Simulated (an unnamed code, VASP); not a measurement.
# Cross-check of MgS (Niningerite) between VASP and the unnamed code, part 2 of 2

Wanted: the spread between two codes on one cell, functional and k mesh. The structure shown is the end of the unnamed-code relaxation below.

VASP 6.6.1 and the unnamed code.

So far: The structure; the unnamed code: relaxation, HSE06.

### Step 3. VASP: single point, HSE06

Level of this step: HSE06; plane waves and PAW (Mg, S) (VASP).

The same cell, functional, mesh and smearing now go to VASP, with its own data sets.

Lines of VASP's logs that name or quote its potential files are left out.

The run reads the wave functions of an earlier VASP run, which isn't shown here.

INCAR

```
SYSTEM = MgS
PREC = Accurate
ENCUT = 400
EDIFF = 1E-06
NELM = 100
ISMEAR = 0
SIGMA = 0.02
LREAL = .FALSE.
ALGO = Normal
LHFCALC = .TRUE.
AEXX = 0.25
GGA = PE
HFSCREEN = 0.208
LASPH = .TRUE.
NBANDS = 10
PRECFOCK = Fast
LORBIT = 11
LWAVE = .FALSE.
LCHARG = .FALSE.
KPAR = 8
ISIF = 2
```

POSCAR

```
MgS
1.0
    0.0000000000      2.5972392328      2.5972392328
    2.5972392328      0.0000000000      2.5972392328
    2.5972392328      2.5972392328      0.0000000000
Mg S
1 1
Direct
    0.0000000000      0.0000000000      0.0000000000
    0.5000000000      0.5000000000      0.5000000000
```

KPOINTS

```
Automatic mesh
0
Gamma
6 6 6
0 0 0
```

The projector-augmented-wave data sets are Mg and S (PBE family, release 64).

Run with:

```sh
mpirun -np 8 vasp_std
```

Numbers of over 12 decimals in the logs are rounded to 6 here.

Output:

```text
[banner, memory and clock lines left out]
running    8 mpi-ranks, on    1 nodes
 distrk:  each k-point on    1 cores,    8 groups
 distr:  one band on    1 cores,    1 groups

 POSCAR found type information on POSCAR MgS
 POSCAR found :  2 types and       2 ions
|                                                                             |
|           W    W    AA    RRRRR   N    N  II  N    N   GGGG   !!!           |
|           W    W   A  A   R    R  NN   N  II  NN   N  G    G  !!!           |
|           W    W  A    A  R    R  N N  N  II  N N  N  G       !!!           |
|           W WW W  AAAAAA  RRRRR   N  N N  II  N  N N  G  GGG   !            |
|           WW  WW  A    A  R   R   N   NN  II  N   NN  G    G                |
|           W    W  A    A  R    R  N    N  II  N    N   GGGG   !!!           |
|                                                                             |
|     For optimal performance we recommend to set                             |
|       NCORE = 2 up to number-of-cores-per-socket                            |
|     NCORE specifies how many cores store one orbital (NPAR=cpu/NCORE).      |
|     This setting can greatly improve the performance of VASP for DFT.       |
|     The default, NCORE=1 might be grossly inefficient on modern             |
|     multi-core architectures or massively parallel machines. Do your        |
|     Unfortunately you need to use the default for GW and RPA                |
|     calculations (for HF NCORE is supported but not extensively tested      |
|     yet).                                                                   |
|                                                                             |

 LDA part: xc-table for (Slater+PW92), standard interpolation
 found WAVECAR, reading the header
 POSCAR, INCAR and KPOINTS ok, starting setup
 FFT: planning ... GRIDC
 FFT: planning ... GRID_SOFT
 FFT: planning ... GRID
 reading WAVECAR
 the WAVECAR file was read successfully
 initial charge from wavefunction
 entering main loop
       N       E                     dE             d eps       ncg     rms          rms(c)
DAV:   1    -0.988591262923E+01   -0.98859E+01   -0.20895E-01   320   0.226E+00    0.877E-01
DAV:   2    -0.988717021587E+01   -0.12576E-02   -0.28253E-03   368   0.356E-01    0.647E-01
DAV:   3    -0.988694841024E+01    0.22181E-03   -0.88205E-05   354   0.710E-02    0.363E-01
DAV:   4    -0.988686118188E+01    0.87228E-04   -0.29586E-05   354   0.372E-02    0.198E-01
DAV:   5    -0.988682907405E+01    0.32108E-04   -0.11392E-05   354   0.234E-02    0.105E-01
DAV:   6    -0.988681692382E+01    0.12150E-04   -0.40468E-06   358   0.143E-02    0.543E-02
DAV:   7    -0.988681233431E+01    0.45895E-05   -0.14256E-06   348   0.853E-03    0.274E-02
DAV:   8    -0.988681046378E+01    0.18705E-05   -0.51719E-07   196   0.529E-03    0.138E-02
DAV:   9    -0.988680971244E+01    0.75134E-06   -0.22671E-07   172   0.385E-03
   1 F= -.98868097E+01 E0= -.98868097E+01  d E =-.113473E-18
```

OUTCAR, selected parts (step 3):

```text
ion  position               nearest neighbor table
   1  0.000  0.000  0.000-   2 2.60   2 2.60   2 2.60   2 2.60   2 2.60   2 2.60
   2  0.500  0.500  0.500-   1 2.60   1 2.60   1 2.60   1 2.60   1 2.60   1 2.60

  LATTYP: Found a face centered cubic cell.
 ALAT       =     5.1944784656

 Subroutine GETGRP returns: Found 48 space group operations
 (whereof 48 operations were pure point group operations)

The static configuration has the point symmetry O_h .

 Found     16 irreducible k-points:

   k-points           NKPTS =     16   k-points in BZ     NKDIM =    216   number of bands    NBANDS=     10

   dimension x,y,z NGX =    24 NGY =   24 NGZ =   24
   dimension x,y,z NGXF=    48 NGYF=   48 NGZF=   48

   ENCUT  =  400.0 eV  29.40 Ry    5.42 a.u.   5.99  5.99  5.99*2*pi/ulx,y,z

   NELECT =       8.0000    total number of electrons

 k-points in reciprocal lattice and weights: Automatic mesh
   0.00000000  0.00000000  0.00000000       0.005
   0.16666667  0.00000000  0.00000000       0.037
   0.33333333  0.00000000  0.00000000       0.037
   0.50000000  0.00000000  0.00000000       0.019
   0.16666667  0.16666667  0.00000000       0.028
   0.33333333  0.16666667  0.00000000       0.111
   0.50000000  0.16666667  0.00000000       0.111
  -0.33333333  0.16666667  0.00000000       0.111
  -0.16666667  0.16666667  0.00000000       0.056
[...]
-0.33333333  0.33333333  0.16666667       0.111
  -0.33333333  0.50000000  0.16666667       0.056

  exchange ACFDT corr.  =         0.00000000  see jH, gK, PRB 81, 115126

 average (electrostatic) potential at core
       1 -32.6198       2 -82.5243

 E-fermi :   3.2277

 k-point     1 :       0.0000    0.0000    0.0000
  band No.  band energies     occupation
      1     -10.8851      2.00000
      2       3.1096      2.00000
      3       3.1096      2.00000
      4       3.1096      2.00000
      5       7.9476      0.00000
      6      12.2115      0.00000
      7      12.2115      0.00000
      8      12.2115      0.00000
      9      14.8056      0.00000
    ...

 k-point     2 :       0.1667    0.0000    0.0000
  band No.  band energies     occupation
      1     -10.5938      2.00000
      2       1.3746      2.00000
      3       2.9244      2.00000
      4       2.9244      2.00000
      5       9.0532      0.00000
      6      11.9385      0.00000
      7      12.5120      0.00000
      8      12.5120      0.00000
      9      14.0604      0.00000
    ...

 k-point     3 :       0.3333    0.0000    0.0000
  band No.  band energies     occupation
      1      -9.8897      2.00000
      2      -1.0814      2.00000
      3       2.6012      2.00000
      4       2.6012      2.00000
      5       8.9375      0.00000
      6      11.6227      0.00000
      7      11.6227      0.00000
      8      13.9158      0.00000
      9      16.0076      0.00000
    ...

  Total       -0.0673219     -0.0673219     -0.0673219      0.0000000      0.0000000      0.0000000
  in kB       -3.0782305     -3.0782305     -3.0782305      0.0000000      0.0000000      0.0000000
  external PRESSURE =      -3.0782305 kB  Pullay stress =       0.0000000 kB

  energy-cutoff  :      400.00
  volume of cell :       35.04
      direct lattice vectors                 reciprocal lattice vectors
     0.000000000  2.597239233  2.597239233    -0.192512108  0.192512108  0.192512108
     2.597239233  0.000000000  2.597239233     0.192512108 -0.192512108  0.192512108
     2.597239233  2.597239233  0.000000000     0.192512108  0.192512108 -0.192512108

 POSITION                                       TOTAL-FORCE (eV/Angst)
 -----------------------------------------------------------------------------------
      0.00000      0.00000      0.00000        -0.000000      0.000000     -0.000000
      2.59724      2.59724      2.59724         0.000000     -0.000000      0.000000
 -----------------------------------------------------------------------------------
    total drift:                               -0.000131     -0.000186     -0.000191

  FREE ENERGIE OF THE ION-ELECTRON SYSTEM (eV)
  ---------------------------------------------------
  free  energy   TOTEN  =        -9.8868097124 eV

  energy  without entropy=       -9.8868097124  energy(sigma->0) =       -9.88680971

 total charge
# of ion       s       p       d       tot
------------------------------------------
    1        0.132   0.128   0.040   0.299
    2        1.307   2.523   0.000   3.831
--------------------------------------------------
tot          1.439   2.651   0.040   4.130

[... 3 further parts left out ...]
```

The run ends at a pressure of -0.31 GPa.

### Step 4. Differences

Known differences besides the potentials themselves: exact exchange at q = 0 is treated differently, which shows on coarse meshes; VASP keeps PBE cores, the unnamed code makes them for the functional; the data sets hold 16 valence electrons in the unnamed code (on its default PAW (the set named soft_2) files) and 8 in VASP; the cutoff is 420 eV in the unnamed code and 400 eV in VASP; the unnamed code's pressure holds a Pulay correction, VASP's none; VASP takes a coarser grid for exact exchange (PRECFOCK = Fast). Total energies have different zeros and are not compared.

Both answers:

| quantity | unnamed code | VASP | difference |
| --- | --- | --- | --- |
| pressure (GPa) | 0.00 | -0.31 | +0.31 |
| gap on the k mesh (eV) | 3.816 | 3.763 | +0.053 |

A gap on the mesh is an upper bound, since the band edges may lie between its points.

### Step 5. Results

| Item | Value |
| --- | --- |
| difference in gap on the k mesh (single point, HSE06) | 0.053 eV |

In words: The difference in gap on the k mesh is 0.053 eV (single point, HSE06), within the 0.08 eV picked in this series as the mark of a large difference. The data sets hold unlike numbers of valence electrons (16 in the unnamed code and 8 in VASP), so part of the differences may come from the potentials. 1 further pair of this series is not shown here. Such differences can come from data sets, numerical settings and the points named under the comparisons, not from the functional's error against experiment.

[Lines on the potential files, build, host, timing and source positions are cut from VASP's logs without a mark.]

[Logs are printed without paths, hosts, clocks, repeated set-up lines and the standing remarks that a program may print on its own settings, such as how far it seeks lower states.]

[Hosts, paths, dates, database ids (printed as entryN), source tags and the programs' standing remarks are cut or masked in the printed files.]

[VASP runs that did not converge can be left out without a line of their own.]
